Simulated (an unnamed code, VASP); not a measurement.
# Cross-check of HfSiO4 (Hafnon) between VASP and the unnamed code, part 2 of 3

One calculation is typed for both programs; each brings its own data sets. How far apart do they land? The structure shown comes from an earlier run, which isn't shown and may have moved the atoms alone.

VASP 6.6.1 and the unnamed code.

So far: The starting structure; the unnamed code: elastic constants, PBEsol.

### Step 3. VASP: elastic constants, PBEsol

Level of this step: PBEsol; plane waves and PAW (Hf_pv, Si, O) (VASP).

The same cell, functional, mesh and smearing now go to VASP, with its own data sets.

Lines of VASP's logs that name or quote its potential files are left out.

INCAR

```
SYSTEM = HfSiO4
PREC = Accurate
ENCUT = 600
EDIFF = 1E-08
NELM = 120
ISMEAR = 0
SIGMA = 0.02
LREAL = .FALSE.
ALGO = Normal
GGA = PS
NBANDS = 50
LASPH = .TRUE.
LORBIT = 11
LWAVE = .FALSE.
LCHARG = .FALSE.
ISIF = 3
IBRION = 6
NFREE = 2
POTIM = 0.015
NSW = 1
GGA_COMPAT = .FALSE.
EFERMI = MIDGAP
KPAR = 2
```

POSCAR

```
HfSiO4
1.0
   -3.2910300693      3.2910300693      2.9830478107
    3.2910300693     -3.2910300693      2.9830478107
    3.2910300693      3.2910300693     -2.9830478107
Hf Si O
2 2 8
Direct
    0.7500000000      0.2500000000      0.5000000000
    0.0000000000      0.0000000000      0.0000000000
    0.2500000000      0.7500000000      0.5000000000
    0.5000000000      0.5000000000      0.0000000000
    0.1333331475      0.3181256506      0.8152074969
    0.0681256506      0.7529181537      0.6847925031
    0.5029181537      0.3181256506      0.1847925031
    0.0681256506      0.3833331475      0.3152074969
    0.6166668525      0.9318743494      0.6847925031
    0.6818743494      0.8666668525      0.1847925031
    0.2470818463      0.9318743494      0.3152074969
    0.6818743494      0.4970818463      0.8152074969
```

KPOINTS

```
Automatic mesh
0
Gamma
4 4 4
0 0 0
```

The projector-augmented-wave data sets are Hf_pv, Si and O (PBE family, release 64).

Started as:

```sh
$ mpirun -np 2 vasp_std
```

The program printed:

```text
[banner, memory and clock lines left out]
running    2 mpi-ranks, on    1 nodes
 distrk:  each k-point on    1 cores,    2 groups
 distr:  one band on    1 cores,    1 groups

 POSCAR found type information on POSCAR HfSiO
 POSCAR found :  3 types and      12 ions
|                                                                             |
|               ----> ADVICE to this user running VASP <----                  |
|                                                                             |
|     You enforced a specific xc type in the INCAR file but a different       |
|     [... a line on the potential file left out ...]
|     I HOPE YOU KNOW WHAT YOU ARE DOING!                                     |
|                                                                             |

 LDA part: xc-table for (Slater+PW92), standard interpolation
 POSCAR, INCAR and KPOINTS ok, starting setup
 FFT: planning ... GRIDC
 FFT: planning ... GRID_SOFT
 FFT: planning ... GRID
 WAVECAR not read
 entering main loop
       N       E                     dE             d eps       ncg     rms          rms(c)
DAV:   1     0.491607333426E+03    0.49161E+03   -0.45913E+04  1300   0.167E+03
DAV:   2    -0.974815426285E+02   -0.58909E+03   -0.57037E+03  1614   0.387E+02
DAV:   3    -0.128439225749E+03   -0.30958E+02   -0.30803E+02  1568   0.841E+01
DAV:   4    -0.128837805813E+03   -0.39858E+00   -0.39790E+00  1672   0.105E+01
DAV:   5    -0.128842694511E+03   -0.48887E-02   -0.48866E-02  1622   0.109E+00    0.741E+01
DAV:   6    -0.113727959396E+03    0.15115E+02   -0.60099E+01  1448   0.349E+01    0.598E+01
DAV:   7    -0.113538691603E+03    0.18927E+00   -0.29999E+00  1630   0.822E+00    0.395E+01
DAV:   8    -0.113513488439E+03    0.25203E-01   -0.44849E-01  1598   0.402E+00    0.102E+01
DAV:   9    -0.113473227826E+03    0.40261E-01   -0.15642E-01  1472   0.207E+00    0.290E+00
DAV:  10    -0.113473124726E+03    0.10310E-03   -0.90206E-03  1626   0.501E-01    0.436E-01
DAV:  11    -0.113472980320E+03    0.14441E-03   -0.97896E-04  1568   0.158E-01    0.392E-01
DAV:  12    -0.113473042300E+03   -0.61980E-04   -0.13453E-04  1560   0.551E-02    0.137E-01
DAV:  13    -0.113473058118E+03   -0.15818E-04   -0.15741E-05  1656   0.214E-02    0.431E-02
DAV:  14    -0.113473057966E+03    0.15177E-06   -0.68905E-07  1576   0.461E-03    0.588E-03
DAV:  15    -0.113473058097E+03   -0.13094E-06   -0.32495E-07  1584   0.270E-03    0.261E-03
DAV:  16    -0.113473058106E+03   -0.90358E-08   -0.15143E-08  1054   0.671E-04
   1 F= -.11347306E+03 E0= -.11347306E+03  d E =0.000000E+00
[... from here on, the cycles between the ionic steps are left out ...]
   2 F= -.11340816E+03 E0= -.11340816E+03  d E =0.000000E+00
  20 F= -.11346684E+03 E0= -.11346684E+03  d E =0.000000E+00
  21 F= -.11346684E+03 E0= -.11346684E+03  d E =0.000000E+00
  22 F= -.11347247E+03 E0= -.11347247E+03  d E =0.000000E+00
  23 F= -.11347247E+03 E0= -.11347247E+03  d E =0.000000E+00
  24 F= -.11346718E+03 E0= -.11346718E+03  d E =0.000000E+00
  25 F= -.11347199E+03 E0= -.11347199E+03  d E =0.000000E+00
  26 F= -.11346838E+03 E0= -.11346838E+03  d E =0.000000E+00
 Finite differences progress:
  Degree of freedom:  13/ 13
  Displacement:        1/  2
  Total:              25/ 26
 bond charge predicted
       N       E                     dE             d eps       ncg     rms          rms(c)
DAV:   1    -0.113471073750E+03   -0.26894E-02   -0.38497E+00  2400   0.914E+00    0.829E-01
DAV:   2    -0.113474233209E+03   -0.31595E-02   -0.58010E-02  2886   0.110E+00    0.525E-01
DAV:   3    -0.113473280181E+03    0.95303E-03   -0.21445E-03  3048   0.266E-01    0.234E-01
DAV:   4    -0.113473190811E+03    0.89370E-04   -0.82084E-04  2904   0.139E-01    0.683E-02
DAV:   5    -0.113473194222E+03   -0.34104E-05   -0.77042E-05  2840   0.501E-02    0.234E-02
DAV:   6    -0.113473193212E+03    0.10096E-05   -0.60214E-06  2992   0.138E-02    0.108E-02
DAV:   7    -0.113473192708E+03    0.50371E-06   -0.26243E-06  2824   0.107E-02    0.301E-03
DAV:   8    -0.113473192699E+03    0.94760E-08   -0.52920E-07  2792   0.439E-03    0.150E-03
DAV:   9    -0.113473192699E+03   -0.36016E-09   -0.10021E-07  2848   0.159E-03    0.759E-04
DAV:  10    -0.113473192696E+03    0.37071E-08   -0.10073E-08  1560   0.799E-04
  27 F= -.11347319E+03 E0= -.11347319E+03  d E =0.000000E+00
 Finite differences progress:
  Degree of freedom:  13/ 13
  Displacement:        2/  2
  Total:              26/ 26
```

From OUTCAR (step 3):

```text
ion  position               nearest neighbor table
   1  0.750  0.250  0.500-   5 2.11  10 2.11   7 2.11  12 2.11   8 2.25   9 2.25   6 2.25  11 2.25
                             3 2.98   3 2.98   2 3.61   2 3.61   2 3.61   2 3.61
   2  0.000  0.000  0.000-   8 2.11   9 2.11   6 2.11  11 2.11  10 2.25   5 2.25   7 2.25  12 2.25
                             4 2.98   4 2.98   1 3.61   1 3.61   1 3.61   1 3.61
   3  0.250  0.750  0.500-   6 1.63  11 1.63   9 1.63   8 1.63   1 2.98   1 2.98
   4  0.500  0.500  0.000-   7 1.63  12 1.63  10 1.63   5 1.63   2 2.98   2 2.98
   5  0.133  0.318  0.815-   4 1.63   1 2.11   2 2.25
   6  0.068  0.753  0.685-   3 1.63   2 2.11   1 2.25
   7  0.503  0.318  0.185-   4 1.63   1 2.11   2 2.25
   8  0.068  0.383  0.315-   3 1.63   2 2.11   1 2.25
   9  0.617  0.932  0.685-   3 1.63   2 2.11   1 2.25
  10  0.682  0.867  0.185-   4 1.63   1 2.11   2 2.25
  11  0.247  0.932  0.315-   3 1.63   2 2.11   1 2.25
  12  0.682  0.497  0.815-   4 1.63   1 2.11   2 2.25

  LATTYP: Found a body centered tetragonal cell.
 ALAT       =     6.5820601386
 C/A-ratio  =     0.9064176710

 Subroutine GETGRP returns: Found 16 space group operations
 (whereof  8 operations were pure point group operations)

The static configuration has the point symmetry D_2d.
 The point group associated with its full space group is D_4h.

 Found     13 irreducible k-points:

   k-points           NKPTS =     13   k-points in BZ     NKDIM =     13   number of bands    NBANDS=     50

   dimension x,y,z NGX =    48 NGY =   48 NGZ =   48
   dimension x,y,z NGXF=    96 NGYF=   96 NGZF=   96

   ENCUT  =  600.0 eV  44.10 Ry    6.64 a.u.  11.04 11.04 11.04*2*pi/ulx,y,z

   NELECT =      76.0000    total number of electrons

 k-points in reciprocal lattice and weights: Automatic mesh
   0.00000000  0.00000000  0.00000000       0.016
   0.25000000 -0.00000000  0.00000000       0.125
   0.50000000 -0.00000000  0.00000000       0.062
   0.25000000  0.25000000  0.00000000       0.125
   0.50000000  0.25000000  0.00000000       0.250
  -0.25000000  0.25000000  0.00000000       0.062
   0.50000000  0.50000000  0.00000000       0.031
   0.25000000  0.25000000  0.25000000       0.031
  -0.25000000  0.25000000  0.25000000       0.062
   0.50000000  0.50000000  0.25000000       0.062
  -0.25000000  0.50000000  0.25000000       0.125
  -0.25000000 -0.25000000  0.25000000       0.031
   0.50000000  0.50000000  0.50000000       0.016

 average (electrostatic) potential at core
       1 -37.4107       2 -37.4010       3 -84.1630       4 -84.1952       5 -70.3255
       6 -70.3198       7 -70.3209       8 -70.3198       9 -70.3101      10 -70.3295
      11 -70.3190      12 -70.3295

 E-fermi :   5.8187

 k-point     1 :       0.0000    0.0000    0.0000
  band No.  band energies     occupation
    ...
     34       2.4947      2.00000
     35       2.5742      2.00000
     36       2.5745      2.00000
     37       2.5979      2.00000
     38       3.1474      2.00000
     39       8.8850      0.00000
     40       9.1405      0.00000
     41       9.2205      0.00000
     42       9.3334      0.00000
     43       9.3410      0.00000
    ...

 k-point     2 :       0.2500   -0.0000    0.0000
  band No.  band energies     occupation
    ...
     34       2.2130      2.00000
     35       2.4462      2.00000
     36       2.5246      2.00000
     37       2.7865      2.00000
     38       3.0394      2.00000
     39       8.7800      0.00000
     40       9.0578      0.00000
     41       9.3310      0.00000
     42       9.6253      0.00000
     43      10.0229      0.00000
    ...

 k-point     3 :       0.5000   -0.0000    0.0000
  band No.  band energies     occupation
    ...
     34       2.0201      2.00000
     35       2.1759      2.00000
     36       2.3182      2.00000
     37       2.8911      2.00000
     38       2.9508      2.00000
     39       8.7706      0.00000
     40       8.9255      0.00000
     41       9.7104      0.00000
     42       9.8962      0.00000
     43       9.9969      0.00000
    ...

[...]
0.000000  0.000000  2.983048    -0.000000   -0.000000   -0.414588
      3.291030  2.074715 -1.085080     0.000000    0.234041    0.164704
      4.507345  0.000000  0.406444     0.234041   -0.000000   -0.164704
      0.000000  1.216315  1.897968     0.000000   -0.234041    0.164704
      2.074715  0.000000  0.406444    -0.234041    0.000000   -0.164704
      3.291030  1.216315  2.576604    -0.000000   -0.234041   -0.164704
      1.216315 -0.000000  4.068128     0.234041   -0.000000    0.164704
      3.291030 -1.216315  2.576604    -0.000000    0.234041   -0.164704
      2.074715  3.291030  1.085080    -0.234041   -0.000000    0.164704

   2 f  =   29.424331 THz   184.878524 2PiTHz  981.490036 cm-1   121.689200 meV
             X         Y         Z           dx          dy          dz
     -0.000000  3.291030  1.491524    -0.000000    0.000000    0.009121
      0.000000  0.000000  0.000000     0.000000   -0.000000    0.009121
      3.291030 -0.000000  1.491524    -0.000000    0.000000   -0.453680
      0.000000  0.000000  2.983048     0.000000   -0.000000   -0.453680
      3.291030  2.074715 -1.085080     0.000000    0.230584    0.142666
      4.507345  0.000000  0.406444    -0.230584    0.000000    0.142666
      0.000000  1.216315  1.897968     0.000000   -0.230584    0.142666
      2.074715  0.000000  0.406444     0.230584    0.000000    0.142666
      3.291030  1.216315  2.576604    -0.000000    0.230584    0.142666
      1.216315 -0.000000  4.068128     0.230584    0.000000    0.142666
      3.291030 -1.216315  2.576604    -0.000000   -0.230584    0.142666
      2.074715  3.291030  1.085080    -0.230584    0.000000    0.142666

   3 f  =   28.818856 THz   181.074212 2PiTHz  961.293558 cm-1   119.185157 meV
             X         Y         Z           dx          dy          dz
     -0.000000  3.291030  1.491524     0.000000    0.000000   -0.000000
      0.000000  0.000000  0.000000    -0.000000   -0.000000   -0.000000
      3.291030 -0.000000  1.491524     0.000000    0.000000    0.000000
      0.000000  0.000000  2.983048    -0.000000   -0.000000    0.000000
      3.291030  2.074715 -1.085080     0.000000    0.283108    0.211777
      4.507345  0.000000  0.406444    -0.283108    0.000000    0.211777
      0.000000  1.216315  1.897968     0.000000   -0.283108    0.211777
      2.074715  0.000000  0.406444     0.283108    0.000000    0.211777
      3.291030  1.216315  2.576604    -0.000000   -0.283108   -0.211777
      1.216315 -0.000000  4.068128    -0.283108    0.000000   -0.211777
      3.291030 -1.216315  2.576604    -0.000000    0.283108   -0.211777
      2.074715  3.291030  1.085080     0.283108    0.000000   -0.211777

   4 f  =   27.874036 THz   175.137733 2PiTHz  929.777759 cm-1   115.277698 meV
             X         Y         Z           dx          dy          dz
     -0.000000  3.291030  1.491524     0.000000    0.000000   -0.000000
      0.000000  0.000000  0.000000    -0.000000   -0.000000    0.000000
      3.291030 -0.000000  1.491524     0.000000    0.000000    0.000000
      0.000000  0.000000  2.983048    -0.000000   -0.000000    0.000000
      3.291030  2.074715 -1.085080    -0.000000   -0.319593   -0.151196
      4.507345  0.000000  0.406444    -0.319593    0.000000    0.151196
      0.000000  1.216315  1.897968    -0.000000    0.319593   -0.151196
      2.074715  0.000000  0.406444     0.319593    0.000000    0.151196
      3.291030  1.216315  2.576604    -0.000000   -0.319593   -0.151196
      1.216315 -0.000000  4.068128     0.319593   -0.000000    0.151196
      3.291030 -1.216315  2.576604     0.000000    0.319593   -0.151196
      2.074715  3.291030  1.085080    -0.319593    0.000000    0.151196

   5 f  =   27.685460 THz   173.952878 2PiTHz  923.487554 cm-1   114.497812 meV
             X         Y         Z           dx          dy          dz
     -0.000000  3.291030  1.491524     0.018836    0.000000    0.000000
      0.000000  0.000000  0.000000    -0.018836   -0.000000    0.000000
      3.291030 -0.000000  1.491524     0.403297    0.000000   -0.000000
      0.000000  0.000000  2.983048    -0.403297   -0.000000   -0.000000
      3.291030  2.074715 -1.085080    -0.000084    0.000000    0.000000
      4.507345  0.000000  0.406444    -0.312702   -0.000000    0.265924
      0.000000  1.216315  1.897968    -0.000084   -0.000000    0.000000
      2.074715  0.000000  0.406444    -0.312702    0.000000   -0.265924
      3.291030  1.216315  2.576604     0.000084    0.000000    0.000000
      1.216315 -0.000000  4.068128     0.312702    0.000000    0.265924
      3.291030 -1.216315  2.576604     0.000084   -0.000000    0.000000
      2.074715  3.291030  1.085080     0.312702   -0.000000   -0.265924

   6 f  =   27.685460 THz   173.952878 2PiTHz  923.487554 cm-1   114.497812 meV
             X         Y         Z           dx          dy          dz
     -0.000000  3.291030  1.491524     0.000000    0.018836   -0.000000
      0.000000  0.000000  0.000000    -0.000000   -0.018836    0.000000
      3.291030 -0.000000  1.491524    -0.000000    0.403297    0.000000
      0.000000  0.000000  2.983048     0.000000   -0.403297    0.000000
      3.291030  2.074715 -1.085080    -0.000000    0.312702    0.265924
      4.507345  0.000000  0.406444     0.000000    0.000084   -0.000000
      0.000000  1.216315  1.897968    -0.000000    0.312702   -0.265924
      2.074715  0.000000  0.406444    -0.000000    0.000084   -0.000000
      3.291030  1.216315  2.576604    -0.000000   -0.312702   -0.265924
      1.216315 -0.000000  4.068128    -0.000000   -0.000084   -0.000000
      3.291030 -1.216315  2.576604     0.000000   -0.312702    0.265924
      2.074715  3.291030  1.085080     0.000000   -0.000084   -0.000000

   7 f  =   26.028197 THz   163.539984 2PiTHz  868.207192 cm-1   107.643924 meV
             X         Y         Z           dx          dy          dz
     -0.000000  3.291030  1.491524     0.000365   -0.012514    0.000000
      0.000000  0.000000  0.000000     0.000365   -0.012514    0.000000
      3.291030 -0.000000  1.491524     0.012500   -0.428708    0.000000
      0.000000  0.000000  2.983048     0.012500   -0.428708    0.000000
      3.291030  2.074715 -1.085080     0.000462    0.320703    0.233908
      4.507345  0.000000  0.406444    -0.009351   -0.015841    0.006820
      0.000000  1.216315  1.897968     0.000462    0.320703   -0.233908
      2.074715  0.000000  0.406444    -0.009351   -0.015841   -0.006820
      3.291030  1.216315  2.576604     0.000462    0.320703    0.233908
      1.216315 -0.000000  4.068128    -0.009351   -0.015841   -0.006820
      3.291030 -1.216315  2.576604     0.000462    0.320703   -0.233908
      2.074715  3.291030  1.085080    -0.009351   -0.015841    0.006820

   8 f  =   26.028197 THz   163.539984 2PiTHz  868.207192 cm-1   107.643924 meV
             X         Y         Z           dx          dy          dz
     -0.000000  3.291030  1.491524     0.012514    0.000365    0.000000
      0.000000  0.000000  0.000000     0.012514    0.000365    0.000000
      3.291030 -0.000000  1.491524     0.428708    0.012500   -0.000000
      0.000000  0.000000  2.983048     0.428708    0.012500   -0.000000
      3.291030  2.074715 -1.085080     0.015841   -0.009351   -0.006820
      4.507345  0.000000  0.406444    -0.320703    0.000462    0.233908
      0.000000  1.216315  1.897968     0.015841   -0.009351    0.006820
      2.074715  0.000000  0.406444    -0.320703    0.000462   -0.233908
      3.291030  1.216315  2.576604     0.015841   -0.009351   -0.006820
    [... 421 further lines ...]
      3.291030 -1.216315  2.576604     0.139112    0.101023    0.000001
      2.074715  3.291030  1.085080     0.139192    0.100965    0.000001

 ELASTIC MODULI CONTR FROM IONIC RELAXATION (kBar)
 Direction    XX          YY          ZZ          XY          YZ          ZX
 --------------------------------------------------------------------------------
 XX        -831.7645    443.1274   -121.3796     -0.0000     -0.0000     -0.0000
 YY         443.1274   -831.7645   -121.3796      0.0000      0.0000      0.0000
 ZZ        -121.3796   -121.3796   -158.6161      0.0000      0.0000     -0.0000
 XY          -0.0000      0.0000      0.0000     -6.6059      0.0000      0.0000
 YZ          -0.0000      0.0000      0.0000      0.0000   -529.5114      0.0000
 ZX          -0.0000     -0.0000     -0.0000      0.0000      0.0000   -529.5111
 --------------------------------------------------------------------------------

 TOTAL ELASTIC MODULI (kBar)
 Direction    XX          YY          ZZ          XY          YZ          ZX
 --------------------------------------------------------------------------------
 XX        4222.8692    684.4278   1490.7321     -0.0000     -0.0000     -0.0000
 YY         684.4278   4222.8692   1490.7321      0.0000      0.0000      0.0000
 ZZ        1490.7321   1490.7321   4805.9722      0.0000      0.0000     -0.0000
 XY          -0.0000      0.0000      0.0000    514.5032      0.0000      0.0000
 YZ          -0.0000      0.0000      0.0000      0.0000   1101.2356      0.0000
 ZX          -0.0000     -0.0000     -0.0000      0.0000      0.0000   1101.2359
 --------------------------------------------------------------------------------

 total charge
# of ion       s       p       d       tot
------------------------------------------
    1        0.294   6.610   1.396   8.299
    2        0.294   6.610   1.396   8.299
    3        0.670   1.015   0.000   1.685
    4        0.670   1.015   0.000   1.685
    5        1.548   3.600   0.000   5.148
    6        1.548   3.600   0.000   5.148
    7        1.548   3.600   0.000   5.148
    8        1.548   3.600   0.000   5.148
    9        1.548   3.600   0.000   5.148
   10        1.548   3.600   0.000   5.148
   11        1.548   3.600   0.000   5.148
   12        1.548   3.600   0.000   5.148
--------------------------------------------------
tot         14.315  44.047   2.791  61.153

[... 2 further parts left out ...]
```

CONTCAR:

```
HfSiO4
   1.00000000000000
    -3.2910300693000001    3.2910300693000001    2.9830478107000000
     3.2910300693000001   -3.2910300693000001    2.9830478107000000
     3.2910300693000001    3.2910300693000001   -2.9830478107000000
  Hf              Si              O
     2     2     8
Direct
     0.7500000000000000    0.2500000000000000    0.5000000000000000
     0.0000000000000000    0.0000000000000000    0.0000000000000000
     0.2500000000000000    0.7500000000000000    0.5000000000000000
     0.5000000000000000    0.5000000000000000    0.0000000000000000
     0.1308189403950692    0.3156114434950751    0.8152074969000009
     0.0681256506000025    0.7529181537000014    0.6847925030999988
     0.5029181537000014    0.3181256506000025    0.1847925030999988
     0.0681256506000025    0.3833331474999966    0.3152074969000012
     0.6166668525000034    0.9318743493999975    0.6847925030999988
     0.6818743493999975    0.8666668525000034    0.1847925030999988
     0.2470818462999986    0.9318743493999975    0.3152074969000012
     0.6818743493999975    0.4970818462999986    0.8152074969000012
```

The last energy, forces, stress and levels in OUTCAR belong to the last displaced cell, not to the cell of POSCAR. Harder data sets than Hf_pv exist (the GW ones), and pressures, volumes and forces can shift noticeably with them. The PAW data sets were made with PBE, which is usual practice but a small mismatch for other functionals.

Levels, forces or a CONTCAR printed for this step are those of its last displaced cell, not of the structure at rest.

[end of part 2 of 3]

[Lines on the potential files, build, host, timing and source positions are cut from VASP's logs without a mark.]

[Logs are printed without paths, hosts, clocks, repeated set-up lines and the standing remarks that a program may print on its own settings, such as how far it seeks lower states.]

[Hosts, paths, dates, database ids (printed as entryN), source tags and the programs' standing remarks are cut or masked in the printed files.]

[VASP runs that did not converge can be left out without a line of their own.]
